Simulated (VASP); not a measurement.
**Tl: molecular dynamics**

How do the atoms of Tl move at these temperatures? The start is a computed cell from the Materials Project.

Program: VASP 6.6.1. Level of theory: LDA; plane waves and PAW (Tl). Results are calculated unless marked as measured.

Most raw output is cut from this account.

### 1. The structure

Symmetry: P6_3/mmc, No. 194, hexagonal system. The conventional cell has a = 3.509 Å, b = 3.509 Å, c = 11.266 Å, α = 90.00°, β = 90.00°, γ = 120.00°. Nearest to Tl lie 12 Tl at 3.47 to 3.51 Å. Tl has 12 Tl at 3.47 to 3.51 Å nearest.

### 2. Relax the host

The later steps need the crystal at this functional's own lattice; a raised cutoff keeps the stress reliable while the cell changes.

INCAR

```
SYSTEM = Tl
PREC = Accurate
ENCUT = 350
EDIFF = 1E-06
NELM = 120
ISMEAR = 1
SIGMA = 0.15
LREAL = .FALSE.
ALGO = Normal
GGA = CA
NBANDS = 12
LORBIT = 11
LWAVE = .FALSE.
LCHARG = .FALSE.
KPAR = 4
LASPH = .TRUE.
IBRION = 2
NSW = 40
ISIF = 3
EDIFFG = -0.02
POTIM = 0.4
```

POSCAR

```
Tl
1.0
    3.5086375776      0.0000000000      0.0000000000
   -1.7543187888      3.0385692748      0.0000000000
    0.0000000000      0.0000000000     11.2656046300
Tl
4
Direct
    0.6666666667      0.3333333333      0.7500000000
    0.0000000000      0.0000000000      0.5000000000
    0.3333333333      0.6666666667      0.2500000000
    0.0000000000      0.0000000000      0.0000000000
```

KPOINTS

```
Automatic mesh
0
Gamma
8 8 2
0 0 0
```

Potentials, in the order of the species: Tl (LDA family, release 64).

Launch:

```
> mpirun -np 4 vasp_std
```

Elapsed: 42 s, on 4 MPI ranks of AMD EPYC 7R43, shared host; peak memory 0.6 GiB.

The k-mesh is coarse for a metal. After so large a change of volume the plane waves of the start cell no longer fit, so the final stress carries a basis-set error. The data set Tl keeps the semicore shell frozen, which is cheaper and a little less accurate. The run keeps the 24 symmetry operations of its start, so it cannot find a distortion of lower symmetry.

The steps of the relaxation:

```
step  energy less that of the first step (eV)  largest force (eV/Å)  pressure (GPa)  volume (Å³)
   1                                   0.0000                0.0000           -3.13       120.11
   2                                  -0.1163                0.0000           -0.98       112.12
   3                                  -0.1282                0.0000            0.10       109.18
   4                                  -0.1283                0.0000            0.22       108.89
   5                                  -0.1410                0.0000            0.17       108.95
   6                                  -0.1776                0.0000            0.16       109.06
   7                                  -0.1825                0.0000            0.56       108.97
   8                                  -0.1937                0.0000            0.24       109.07
   9                                  -0.1943                0.0000            0.28       109.06
  10                                  -0.1941                0.0000           -0.31       110.56
  11                                  -0.1949                0.0000            0.00       109.76
```

```
conventional cell, symmetrised  before   after  change
                         a (Å)   3.509   3.278  -6.6 %
                         b (Å)   3.509   3.278  -6.6 %
                         c (Å)  11.266  11.793  +4.7 %
              volume (Å³/atom)   30.03   27.44  -8.6 %
```

The relaxed structure:

```cif
data_structure
_symmetry_space_group_name_H-M 'P 1'
_symmetry_Int_Tables_number 1
_cell_length_a 3.2783
_cell_length_b 3.2783
_cell_length_c 11.7927
_cell_angle_alpha 90.000
_cell_angle_beta 90.000
_cell_angle_gamma 120.000
_cell_volume 109.76
loop_
_atom_site_label
_atom_site_type_symbol
_atom_site_fract_x
_atom_site_fract_y
_atom_site_fract_z
_atom_site_occupancy
Tl1 Tl 0.66667 0.33333 0.75000 1
Tl2 Tl 0.00000 0.00000 0.50000 1
Tl3 Tl 0.33333 0.66667 0.25000 1
Tl4 Tl 0.00000 0.00000 0.00000 1
```

This step gave:

| Item | Value |
| --- | --- |
| electronic cycles | 65 |
| electrons | 12 |
| free energy (TOTEN) | -11.70 eV |
| energy at zero smearing | -11.70 eV |
| Fermi energy | 4.665 eV |
| labelled metallic, from the levels on this mesh | yes |

The run ended after 11 ionic steps, 0.195 eV below its first step, once forces and stress met EDIFFG = -0.02.

### 3. Relax the host again, on a new basis

The volume changed by more than 5 %, so the plane waves of the start no longer fit; a second relaxation removes that error.

Edit INCAR of step 2 so:

```diff
@@ -17,3 +17,3 @@
 IBRION = 2
-NSW = 40
+NSW = 30
 ISIF = 3
```

POSCAR

```
Tl
1.0
    3.2782555593      0.0000000000      0.0000000000
   -1.6391277796      2.8390525943      0.0000000000
    0.0000000000      0.0000000000     11.7927473791
Tl
4
Direct
    0.6666666667      0.3333333333      0.7500000000
    0.0000000000      0.0000000000      0.5000000000
    0.3333333333      0.6666666667      0.2500000000
    0.0000000000      0.0000000000      0.0000000000
```

KPOINTS is that of step 2.

Launch:

```
> mpirun -np 4 vasp_std
```

Elapsed: 5 s, on 4 MPI ranks; peak memory 0.47 GiB.

Little changed from the start: no atom moved by 0.005 Å and no cell edge by 0.1 %.

This step gave:

| Item | Value |
| --- | --- |
| electronic cycles | 11 |

The start already met the threshold, so nothing moved.

### 4. Molecular dynamics

System of this step: Tl. The structure is hexagonal, space group P6_3/mmc (No. 194). The conventional cell has a = 3.278 Å, b = 3.278 Å, c = 11.793 Å, α = 90.00°, β = 90.00°, γ = 120.00°. Nearest to Tl lie 12 Tl at 3.28 to 3.50 Å. Tl has 12 Tl at 3.28 to 3.50 Å nearest.

Few k-points, a looser threshold and, at fixed cell, a modest cutoff make many steps affordable, at some cost in the accuracy of forces and more in that of pressure. The electronic smearing is set to the highest ionic temperature of the stage, and to no less than 300 K.

INCAR

```
SYSTEM = Tl
PREC = Normal
ENCUT = 220
EDIFF = 1E-04
NELM = 120
ISMEAR = -1
SIGMA = 0.0603
LREAL = Auto
ALGO = VeryFast
GGA = CA
NBANDS = 80
LWAVE = .FALSE.
LCHARG = .FALSE.
KPAR = 4
LASPH = .TRUE.
IBRION = 0
NSW = 120
POTIM = 2
TEBEG = 700
TEEND = 700
ISYM = 0
ISIF = 2
NELMIN = 4
MAXMIX = 40
NBLOCK = 1
RANDOM_SEED = 769862 0 0
NWRITE = 1
MDALGO = 1
ANDERSEN_PROB = 0.1
```

POSCAR

```
Tl
1.0
    9.8347666779      0.0000000000      0.0000000000
   -4.9173833388      8.5171577829      0.0000000000
    0.0000000000      0.0000000000     11.7927473791
Tl
36
Direct
    0.2222222222      0.1111111111      0.7500000000
    0.2222222222      0.4444444444      0.7500000000
    0.2222222222      0.7777777778      0.7500000000
    0.5555555556      0.1111111111      0.7500000000
    0.5555555556      0.4444444444      0.7500000000
    0.5555555556      0.7777777778      0.7500000000
    0.8888888889      0.1111111111      0.7500000000
    0.8888888889      0.4444444444      0.7500000000
    0.8888888889      0.7777777778      0.7500000000
    0.0000000000      0.0000000000      0.5000000000
    0.0000000000      0.3333333333      0.5000000000
    0.0000000000      0.6666666667      0.5000000000
    0.3333333333      0.0000000000      0.5000000000
    0.3333333333      0.3333333333      0.5000000000
    0.3333333333      0.6666666667      0.5000000000
    0.6666666667      0.0000000000      0.5000000000
    0.6666666667      0.3333333333      0.5000000000
    0.6666666667      0.6666666667      0.5000000000
    0.1111111111      0.2222222222      0.2500000000
    0.1111111111      0.5555555556      0.2500000000
    0.1111111111      0.8888888889      0.2500000000
    0.4444444444      0.2222222222      0.2500000000
    0.4444444444      0.5555555556      0.2500000000
    0.4444444444      0.8888888889      0.2500000000
    0.7777777778      0.2222222222      0.2500000000
    0.7777777778      0.5555555556      0.2500000000
    0.7777777778      0.8888888889      0.2500000000
    0.0000000000      0.0000000000      0.0000000000
    0.0000000000      0.3333333333      0.0000000000
    0.0000000000      0.6666666667      0.0000000000
    0.3333333333      0.0000000000      0.0000000000
    0.3333333333      0.3333333333      0.0000000000
    0.3333333333      0.6666666667      0.0000000000
    0.6666666667      0.0000000000      0.0000000000
    0.6666666667      0.3333333333      0.0000000000
    0.6666666667      0.6666666667      0.0000000000
```

KPOINTS

```
Automatic mesh
0
Gamma
2 2 2
0 0 0
```

Launch:

```
> mpirun -np 4 vasp_std
```

Run time: 27 min. Hardware: 4 MPI ranks; peak memory 1.8 GiB.

The trajectory, sampled:

```
time (fs)  T (K)  potential (meV/atom)
      2.0    700                   0.0
     18.0    667                   0.8
     34.0    658                   3.4
     50.0    658                   7.5
     66.0    583                  12.5
     82.0    646                  15.2
     98.0    684                  16.9
    114.0    720                  20.1
    128.0    569                  20.6
    144.0    769                  21.5
    160.0    827                  24.9
    176.0    579                  28.9
    192.0    722                  31.0
    208.0    650                  32.7
    224.0    734                  33.1
    240.0    650                  34.4
```

Mean square displacement at the end: Tl 0.047 Å².

Positions (Å) and forces (eV/Å) at 240.0 fs:

```xyz
36
Lattice="9.835 0.000 0.000 -4.917 8.517 0.000 0.000 0.000 11.793" Properties=species:S:1:pos:R:3:forces:R:3 pbc="T T T"
Tl    1.536    0.791    8.787   -0.115    0.206   -0.062
Tl    0.042    3.769    8.748    0.145    0.034    0.303
Tl   -1.795    6.542    8.759    0.185   -0.003    0.307
Tl    4.803    0.963    8.829    0.043   -0.214    0.119
Tl    3.211    3.717    8.695    0.185    0.027    0.366
Tl    1.529    6.569    8.719    0.120    0.347    0.106
Tl    8.055    1.217    8.836    0.269   -1.061    0.199
Tl    6.595    3.701    8.810   -0.453    0.647    0.012
Tl    4.867    6.486    8.745   -0.278    0.033    0.081
Tl   -4.764    8.485    5.832   -0.062    0.085    0.305
Tl   -1.343    2.749    6.013   -0.168    0.012   -0.240
Tl   -3.237    5.617    5.858   -0.231   -0.093    0.043
Tl   -1.490    8.478    6.012   -0.053    0.101   -0.190
Tl    1.844    3.034    5.930   -0.694   -0.591   -0.258
Tl   -0.086    5.652    5.920    0.159    0.192   -0.137
Tl    6.662    0.110    5.831   -0.067   -0.158    0.085
Tl    4.812    2.944    5.851    0.785   -0.148    0.360
Tl    3.185    5.734    5.831    0.164    0.585   -0.046
Tl   -0.020    2.042    2.852    0.096    0.151   -0.092
Tl   -1.688    4.844    3.106    0.040    0.097    0.016
Tl   -3.563    7.765    3.088    1.043   -0.024   -0.150
Tl    3.502    2.024    3.094   -0.507   -0.583   -0.286
Tl    1.738    4.837    2.812   -0.086   -0.348    0.230
Tl    0.074    7.506    2.870   -0.187    0.299    0.058
Tl    6.654    1.976    3.257    0.167   -0.236   -0.271
Tl    4.934    4.691    3.065    0.195    0.217   -0.190
Tl    3.411    7.458    2.860   -0.618    0.344   -0.132
Tl   -4.727    8.494   11.664   -0.642    0.120   -0.028
Tl    8.129    2.878   11.736   -0.362   -0.716    0.054
Tl    6.505    5.708    0.342   -0.033   -0.010   -0.151
Tl    3.256    0.034    0.110    0.332   -0.151    0.061
Tl    1.715    2.843   11.773    0.046   -0.376   -0.082
Tl   -0.067    5.275    0.223   -0.109    0.860   -0.256
Tl    1.493    8.294   11.687    0.107    0.274   -0.005
Tl    4.846    2.913   11.756    0.269   -0.051   -0.031
Tl    3.145    5.686   11.657    0.338    0.140   -0.115
```

Numbers from this step:

* electronic cycles: 495
* electrons: 108
* mean temperature over the second half: 671.6 K
* mean potential energy over the second half: -2.905 eV/atom

Second half of the stage. The pair distribution g(r), Tl-Tl by r; read off at these points:

```
r (Å)  pair distribution g(r), Tl-Tl
 0.04                              0
 0.21                              0
 0.39                              0
 0.56                              0
 0.64                              0
 0.81                              0
 0.99                              0
 1.16                              0
 1.33                              0
 1.50                              0
 1.67                              0
 1.84                              0
 1.93                              0
 2.10                              0
 2.27                              0
 2.44                              0
 2.61                              0
 2.79                              0
 2.96                            0.2
 3.04                          0.851
 3.21                           4.24
 3.39                           4.36
 3.56                           3.07
 3.73                           0.74
 3.90                          0.121
 4.07                          0.051
 4.16                           0.03
 4.33                           0.03
 4.50                          0.277
 4.67                           1.15
 4.84                           1.40
 5.01                          0.428
 5.19                          0.116
 5.36                          0.179
 5.44                          0.561
 5.61                           1.90
 5.79                           2.93
 5.96                           1.82
```

Beyond half the shortest lattice vector, 4.9 Å, g(r) counts periodic images.

From every step, with the plain mean of all displacements taken off; figures from the saved frames alone differ a little. Mean square displacement, Tl against time:

```
time (fs)  mean square displacement, Tl (Å²)
        5                             1.5e-4
       10                             5.0e-4
       15                              0.001
       20                             0.0017
       25                            0.00265
       30                             0.0037
       35                            0.00495
       40                             0.0063
       45                             0.0077
       50                             0.0094
       55                             0.0112
       60                             0.0129
       65                             0.0143
       70                             0.0157
       75                             0.0171
       80                             0.0186
       85                             0.0200
       90                             0.0211
       95                             0.0222
      100                             0.0232
      105                             0.0249
      110                             0.0267
      115                             0.0283
      120                              0.029
      125                             0.0294
      130                             0.0297
      135                             0.0299
      140                             0.0306
      145                             0.0312
      150                              0.032
      155                             0.0331
      160                             0.0346
      165                             0.0358
      170                             0.0368
      175                             0.0381
      180                             0.0394
      185                             0.0403
      190                             0.0405
      195                             0.0410
      200                             0.0419
      205                             0.0429
      210                             0.0436
      215                             0.0442
      220                             0.0451
      225                             0.0457
      230                             0.0464
      235                             0.0471
```

### 5. Summary of results

* stage 1 (andersen, 700 to 700 K): mean temperature over the second half 672 K

**Reading.** Over the second half of the last stage the temperature averages 672 K, against a target of 700 K at its end. The stage lasts 238 fs, and over its second half the mean square displacements average 0.038 Å² for Tl. In the last stage some displacements still grow at the end, so the places and amplitudes are not settled. The run is short and the cell small, so averages carry sampling noise and a crystal can overheat past its melting point. Pair distances beyond half the cell's width count periodic images.

[Lines on the potential files, build, host, timing and source positions are cut from VASP's logs without a mark.]

[Logs are printed without paths, hosts, clocks, repeated set-up lines and the standing remarks that a program may print on its own settings, such as how far it seeks lower states.]

[Hosts, paths, dates, database ids (printed as entryN), source tags and the programs' standing remarks are cut or masked in the printed files.]

[Runs that stopped without an error message from VASP are left out.]
